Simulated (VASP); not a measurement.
# SrTl (Pm-3m) in VASP: single point with r2SCAN

Aim: the single point of SrTl with r2SCAN.

Everything below comes from runs of VASP 6.6.1. Logs are shortened: lines on timing, memory, paths and dates and some standing lists are left out, and cuts for length are marked.

### Step 1. Starting point

It takes space group Pm-3m (No. 221, cubic). Conventional cell: a = 4.032 Å, b = 4.032 Å, c = 4.032 Å, α = 90.00°, β = 90.00°, γ = 90.00°. Sr (site symmetry m-3m) is surrounded by 8 Tl at 3.49 Å. Tl (site symmetry m-3m) is surrounded by 8 Sr at 3.49 Å.

### Step 2. Single point, r2SCAN

File POSCAR:

```
SrTl
1.0
    4.0320000000      0.0000000000      0.0000000000
    0.0000000000      4.0320000000      0.0000000000
    0.0000000000      0.0000000000      4.0320000000
Sr Tl
1 1
Direct
    0.0000000000      0.0000000000      0.0000000000
    0.5000000000      0.5000000000      0.5000000000
```

File INCAR.step1:

```
SYSTEM = SrTl
PREC = Accurate
ENCUT = 520
ISMEAR = 0
SIGMA = 0.15
LREAL = .False.
LASPH = .True.
NELM = 100
NBANDS = 18
GGA = PE
ALGO = Normal
EDIFF = 1E-4
LWAVE = .True.
LCHARG = .False.
```

File INCAR.step2:

```
SYSTEM = SrTl
PREC = Accurate
ENCUT = 520
EDIFF = 1E-6
ISMEAR = 0
SIGMA = 0.15
LREAL = .False.
LASPH = .True.
NELM = 100
ALGO = Normal
ISIF = 2
LWAVE = .False.
LCHARG = .True.
METAGGA = R2SCAN
LMIXTAU = .True.
LELF = .True.
LVHAR = .True.
NBANDS = 18
ISTART = 1
```

File KPOINTS:

```
Automatic mesh
0
Gamma
  12 12 12
  0 0 0
```

Potentials or basis: VASP PAW PBE potentials, release 64 (Sr_sv, Tl_d).

On the command line:

```sh
> cat potpaw_PBE.64/Sr_sv/POTCAR potpaw_PBE.64/Tl_d/POTCAR > POTCAR
> cp INCAR.step1 INCAR
> mpirun -np 1 vasp_std > vasp.out
> cp INCAR.step2 INCAR
> mpirun -np 1 vasp_std > vasp.out
```

OUTCAR:

```text
SYSTEM = SrTl
   PREC = Accurate
   ENCUT = 520
   EDIFF = 1E-6
   ISMEAR = 0
   LREAL = .False.
   LASPH = .True.
   NELM = 100
   ISIF = 2
   METAGGA = R2SCAN
   ISTART = 1

 ion  position               nearest neighbor table
   1  0.000  0.000  0.000-   2 3.49   2 3.49   2 3.49   2 3.49   2 3.49   2 3.49   2 3.49   2 3.49

   2  0.500  0.500  0.500-   1 3.49   1 3.49   1 3.49   1 3.49   1 3.49   1 3.49   1 3.49   1 3.49

  LATTYP: Found a simple cubic cell.
 ALAT       =     4.0320000000

  Lattice vectors:

 A1 = (   4.0320000000,   0.0000000000,   0.0000000000)
 A2 = (   0.0000000000,   4.0320000000,   0.0000000000)
 A3 = (   0.0000000000,   0.0000000000,   4.0320000000)

Analysis of symmetry for initial positions (statically):
=====================================================================
 Subroutine PRICEL returns:
 Original cell was already a primitive cell.

 Routine SETGRP: Setting up the symmetry group for a
 simple cubic supercell.

 Subroutine GETGRP returns: Found 48 space group operations
 (whereof 48 operations were pure point group operations)
 out of a pool of 48 trial point group operations.

The static configuration has the point symmetry O_h .

Analysis of symmetry for dynamics (positions and initial velocities):
=====================================================================
 Subroutine PRICEL returns:
 Original cell was already a primitive cell.

 Routine SETGRP: Setting up the symmetry group for a
 simple cubic supercell.

 Subroutine GETGRP returns: Found 48 space group operations
 (whereof 48 operations were pure point group operations)
 out of a pool of 48 trial point group operations.

The dynamic configuration has the point symmetry O_h .

 Subroutine INISYM returns: Found 48 space group operations
 (whereof 48 operations are pure point group operations),
 and found     1 'primitive' translations

----------------------------------------------------------------------------------------

                                     Primitive cell

  volume of cell :      65.5483

  direct lattice vectors                    reciprocal lattice vectors
     4.032000000  0.000000000  0.000000000     0.248015873  0.000000000  0.000000000
     0.000000000  4.032000000  0.000000000     0.000000000  0.248015873  0.000000000
     0.000000000  0.000000000  4.032000000     0.000000000  0.000000000  0.248015873

  length of vectors
     4.032000000  4.032000000  4.032000000     0.248015873  0.248015873  0.248015873

  position of ions in fractional coordinates (direct lattice)
     0.000000000  0.000000000  0.000000000
     0.500000000  0.500000000  0.500000000

  ion indices of the primitive-cell ions
   primitive index   ion index
                 1           1
                 2           2

----------------------------------------------------------------------------------------

 KPOINTS: Automatic mesh

Automatic generation of k-mesh.
 Grid dimensions read from file:
 generate k-points for:   12   12   12

 Generating k-lattice:

  Cartesian coordinates                     Fractional coordinates (reciprocal lattice)
     0.020667989  0.000000000  0.000000000     0.083333333  0.000000000  0.000000000
     0.000000000  0.020667989  0.000000000     0.000000000  0.083333333  0.000000000
     0.000000000  0.000000000  0.020667989     0.000000000  0.000000000  0.083333333

  Length of vectors
     0.020667989  0.020667989  0.020667989

  Shift w.r.t. Gamma in fractional coordinates (k-lattice)
     0.000000000  0.000000000  0.000000000

 Subroutine IBZKPT returns following result:
 ===========================================

 Found     84 irreducible k-points:

 Following reciprocal coordinates:
            Coordinates               Weight
  0.000000  0.000000  0.000000      1.000000
  0.083333  0.000000  0.000000      6.000000
  0.166667  0.000000  0.000000      6.000000
  0.250000  0.000000  0.000000      6.000000
  0.333333  0.000000  0.000000      6.000000
  0.416667  0.000000  0.000000      6.000000
[... 16 lines left out ...]
  0.333333  0.333333  0.000000     12.000000
  0.416667  0.333333  0.000000     24.000000
 [... further k-points ...]
   k-points           NKPTS =     84   k-points in BZ     NKDIM =     84   number of bands    NBANDS=     18
   number of dos      NEDOS =    301   number of ions     NIONS =      2
   total plane-waves  NPLWV =  27000
   dimension x,y,z NGX =    30 NGY =   30 NGZ =   30
   dimension x,y,z NGXF=    60 NGYF=   60 NGZF=   60
   ions per type =               1   1
   NGX,Y,Z   is equivalent  to a cutoff of  12.37, 12.37, 12.37 a.u.
   NGXF,Y,Z  is equivalent  to a cutoff of  24.74, 24.74, 24.74 a.u.
 SYSTEM =  SrTl
   PREC   = accura    normal or accurate (medium, high low for compatibility)
   ISTART =      1    job   : 0-new  1-cont  2-samecut
   ICHARG =      0    charge: 1-file 2-atom 10-const
   ISPIN  =      1    spin polarized calculation?
   LNONCOLLINEAR =      F non collinear calculations
   LSORBIT =      F    spin-orbit coupling
   LASPH  =      T    aspherical Exc in radial PAW
   ENCUT  =  520.0 eV  38.22 Ry    6.18 a.u.   7.50  7.50  7.50*2*pi/ulx,y,z
   NELM   =    100;   NELMIN=  2; NELMDL=  0     # of ELM steps
   EDIFF  = 0.1E-05   stopping-criterion for ELM
   LREAL  =      F    real-space projection
   EDIFFG = 0.1E-04   stopping-criterion for IOM
   NSW    =      0    number of steps for IOM
   IBRION =     -1    ionic relax: 0-MD 1-quasi-New 2-CG
   NFREE  =      0    steps in history (QN), initial steepest desc. (CG)
   ISIF   =      2    stress and relaxation
   ISYM   =      2    0-nonsym 1-usesym 2-fastsym
   POTIM  = 0.5000    time-step for ionic-motion
   TEBEG  =    0.0;   TEEND  =   0.0 temperature during run
   PSTRESS=    0.0 pullay stress
   NELECT =      23.0000    total number of electrons
   NUPDOWN=      -1.0000    fix difference up-down
   EMIN   =  10.00;   EMAX   =-10.00  energy-range for DOS
   EFERMI =   0.00;   METHOD = LEGACY
   ISMEAR =     0;   SIGMA  =   0.15  broadening in eV -4-tet -1-fermi 0-gaus
   EFERMI_NEDOS =   21; number of points for ismear=-14 and -15
   IALGO  =     38    algorithm
   IMIX   =      4    mixing-type and parameters
     AMIX     =   0.40;   BMIX     =  1.00
     AMIX_MAG =   1.60;   BMIX_MAG =  1.00
  volume/ion in A,a.u.               =      32.77       221.17
  Fermi-wavevector in a.u.,A,eV,Ry     =   1.154685  2.182039 18.140618  1.333298
  Thomas-Fermi vector in A             =   2.291320
   LORBIT       =      0    0 simple, 1 ext, 2 COOP (PROOUT), +10 PAW based schemes
   METAGGA = R2SCAN    functional components
   LHFCALC =     F    Hartree Fock is set to
   AEXX    =    0.0000 exact exchange contribution
   IVDW    =     0    specifies the selected vdW correction
   LEPSILON=     F    determine dielectric tensor
   LRPA    =     F    only Hartree local field effects (RPA)
 non-spin polarized calculation
 Gauss-broadening in eV      SIGMA  =   0.15
  energy-cutoff  :      520.00
  volume of cell :       65.55
 maximum number of plane-waves:      1791
 NGX is ok and might be reduce to    30
   NGX = 15   NGY = 15   NGZ = 15

 number of electron      23.0000007 magnetization

 Free energy of the ion-electron system (eV)
  ---------------------------------------------------
  ext. energy  EPLUGINS =         0.00000000
  ---------------------------------------------------
  free energy    TOTEN  =       -69.31785868 eV

  energy without entropy =      -69.30382478  energy(sigma->0) =      -69.31084173

 E-fermi :   4.4712     XC(G=0):  -9.9104

 val. band max:        4.4126097519   @ k =   0.3333   0.2500   0.0000
 cond. band min:       4.4853449530   @ k =   0.4167   0.2500   0.1667
 fundamental gap:      0.0727352011
 Fermi energy:         4.4711661965

 k-point     1 :       0.0000    0.0000    0.0000
  band No.  band energies     occupation
      1     -32.8409      2.00000
      2     -14.1746      2.00000
      3     -14.1746      2.00000
      4     -14.1746      2.00000
      5      -7.4947      2.00000
      6      -7.4947      2.00000
[... 10 lines left out ...]
     17       9.9170      0.00000
     18       9.9170      0.00000

 k-point     2 :       0.0833    0.0000    0.0000
  band No.  band energies     occupation
      1     -32.8402      2.00000
      2     -14.1900      2.00000
      3     -14.1737      2.00000
      4     -14.1737      2.00000
      5      -7.4935      2.00000
      6      -7.4829      2.00000
[... 10 lines left out ...]
     17      10.0821      0.00000
     18      10.0875      0.00000

 k-point     3 :       0.1667    0.0000    0.0000
  band No.  band energies     occupation
      1     -32.8382      2.00000
      2     -14.2318      2.00000
      3     -14.1713      2.00000
      4     -14.1713      2.00000
      5      -7.4902      2.00000
      6      -7.4509      2.00000
[... 10 lines left out ...]
     17      10.5103      0.00000
     18      10.5103      0.00000

 k-point     4 :       0.2500    0.0000    0.0000
  band No.  band energies     occupation
      1     -32.8354      2.00000
      2     -14.2879      2.00000
      3     -14.1679      2.00000
      4     -14.1679      2.00000
      5      -7.4856      2.00000
      6      -7.4073      2.00000
[... 10 lines left out ...]
     17      11.1088      0.00000
     18      11.1088      0.00000

 k-point     5 :       0.3333    0.0000    0.0000
  band No.  band energies     occupation
      1     -32.8326      2.00000
      2     -14.3431      2.00000
      3     -14.1646      2.00000
      4     -14.1646      2.00000
      5      -7.4811      2.00000
      6      -7.3818      2.00000
[... 10 lines left out ...]
     17      11.8331      0.00000
     18      11.8332      0.00000

 k-point     6 :       0.4167    0.0000    0.0000
  band No.  band energies     occupation
      1     -32.8305      2.00000
      2     -14.3829      2.00000
      3     -14.1622      2.00000
      4     -14.1622      2.00000
      5      -7.4778      2.00000
      6      -7.3868      2.00000
[... 10 lines left out ...]
     17      11.7295      0.00000
     18      11.9986      0.00000

 k-point     7 :       0.5000    0.0000    0.0000
  band No.  band energies     occupation
      1     -32.8298      2.00000
      2     -14.3973      2.00000
      3     -14.1612      2.00000
      4     -14.1612      2.00000
      5      -7.4765      2.00000
      6      -7.3886      2.00000
[... 10 lines left out ...]
     17      11.3820      0.00000
     18      11.5826      0.00000

 k-point     8 :       0.0833    0.0833    0.0000
  band No.  band energies     occupation
      1     -32.8395      2.00000
      2     -14.1913      2.00000
      3     -14.1866      2.00000
      4     -14.1728      2.00000
      5      -7.4871      2.00000
      6      -7.4764      2.00000
[... 10 lines left out ...]
     17       9.7806      0.00000
     18      10.3490      0.00000
[... 229 lines left out ...]
     17       9.4271      0.00000
     18      11.8701      0.00000

 k-point    20 :       0.3333    0.2500    0.0000
  band No.  band energies     occupation
      1     -32.8273      2.00000
      2     -14.3236      2.00000
      3     -14.2627      2.00000
      4     -14.1533      2.00000
      5      -7.4364      2.00000
      6      -7.4258      2.00000
[... 10 lines left out ...]
     17       9.8729      0.00000
     18      11.8696      0.00000

 k-point    21 :       0.4167    0.2500    0.0000
  band No.  band energies     occupation
      1     -32.8253      2.00000
      2     -14.3595      2.00000
      3     -14.2576      2.00000
      4     -14.1497      2.00000
      5      -7.4379      2.00000
      6      -7.4320      2.00000
[... 10 lines left out ...]
     17      10.3171      0.00000
     18      11.6506      0.00000

 k-point    22 :       0.5000    0.2500    0.0000
  band No.  band energies     occupation
      1     -32.8246      2.00000
      2     -14.3727      2.00000
      3     -14.2557      2.00000
      4     -14.1484      2.00000
      5      -7.4420      2.00000
      6      -7.4310      2.00000
[... 10 lines left out ...]
     17      10.5167      0.00000
     18      11.4547      0.00000

 k-point    23 :       0.3333    0.3333    0.0000
  band No.  band energies     occupation
      1     -32.8246      2.00000
      2     -14.3191      2.00000
      3     -14.3055      2.00000
      4     -14.1476      2.00000
      5      -7.4472      2.00000
      6      -7.4248      2.00000
[... 10 lines left out ...]
     17      10.0798      0.00000
     18      11.4419      0.00000

 k-point    24 :       0.4167    0.3333    0.0000
  band No.  band energies     occupation
      1     -32.8227      2.00000
      2     -14.3479      2.00000
      3     -14.3045      2.00000
      4     -14.1434      2.00000
      5      -7.4622      2.00000
      6      -7.4196      2.00000
[... 10 lines left out ...]
     17      10.4128      0.00000
     18      10.9923      0.00000

 [... further k-points ...]

------------------------ aborting loop because EDIFF is reached ----------------------------------------

  FORCE on cell =-STRESS in cart. coord.  units (eV):
  Direction    XX          YY          ZZ          XY          YZ          ZX
  --------------------------------------------------------------------------------------
  -------------------------------------------------------------------------------------
  Total        0.3067244      0.3067244      0.3067244     -0.0000000     -0.0000000      0.0000000
  in kB        7.4971707      7.4971707      7.4971707     -0.0000000     -0.0000000      0.0000000
  external PRESSURE =       7.4971707 kB  Pullay stress =       0.0000000 kB

 VOLUME and BASIS-vectors are now :
 -----------------------------------------------------------------------------
  energy-cutoff  :      520.00
  volume of cell :       65.55
      direct lattice vectors                 reciprocal lattice vectors
     4.032000000  0.000000000  0.000000000     0.248015873  0.000000000  0.000000000
     0.000000000  4.032000000  0.000000000     0.000000000  0.248015873  0.000000000
     0.000000000  0.000000000  4.032000000     0.000000000  0.000000000  0.248015873

 POSITION                                       TOTAL-FORCE (eV/Angst)
 -----------------------------------------------------------------------------------
      0.00000      0.00000      0.00000         0.000000      0.000000      0.000000
      2.01600      2.01600      2.01600         0.000000      0.000000      0.000000
 -----------------------------------------------------------------------------------
    total drift:                                0.000000      0.000000      0.000000

  FREE ENERGIE OF THE ION-ELECTRON SYSTEM (eV)
  ---------------------------------------------------
  free  energy   TOTEN  =       -69.3178586843 eV

  energy  without entropy=      -69.3038247818  energy(sigma->0) =      -69.31084173
```

Run time: 4.1 min. Hardware: 1 thread of Intel Xeon Platinum 8259CL at 2.50GHz (Skylake/Cascade Lake), shared host; peak memory 0.25 GiB.

What came out:

| Item | Value |
| --- | --- |
| Free energy | -69.3179 eV |
| Pressure | 0.7 GPa |
| Band gap on the k mesh | none (metal or under the smearing width) |

Caveat: the PAW data sets were made with another functional, which shifts forces and pressure a little. Spin-orbit coupling is left out, which matters for the levels of Tl.
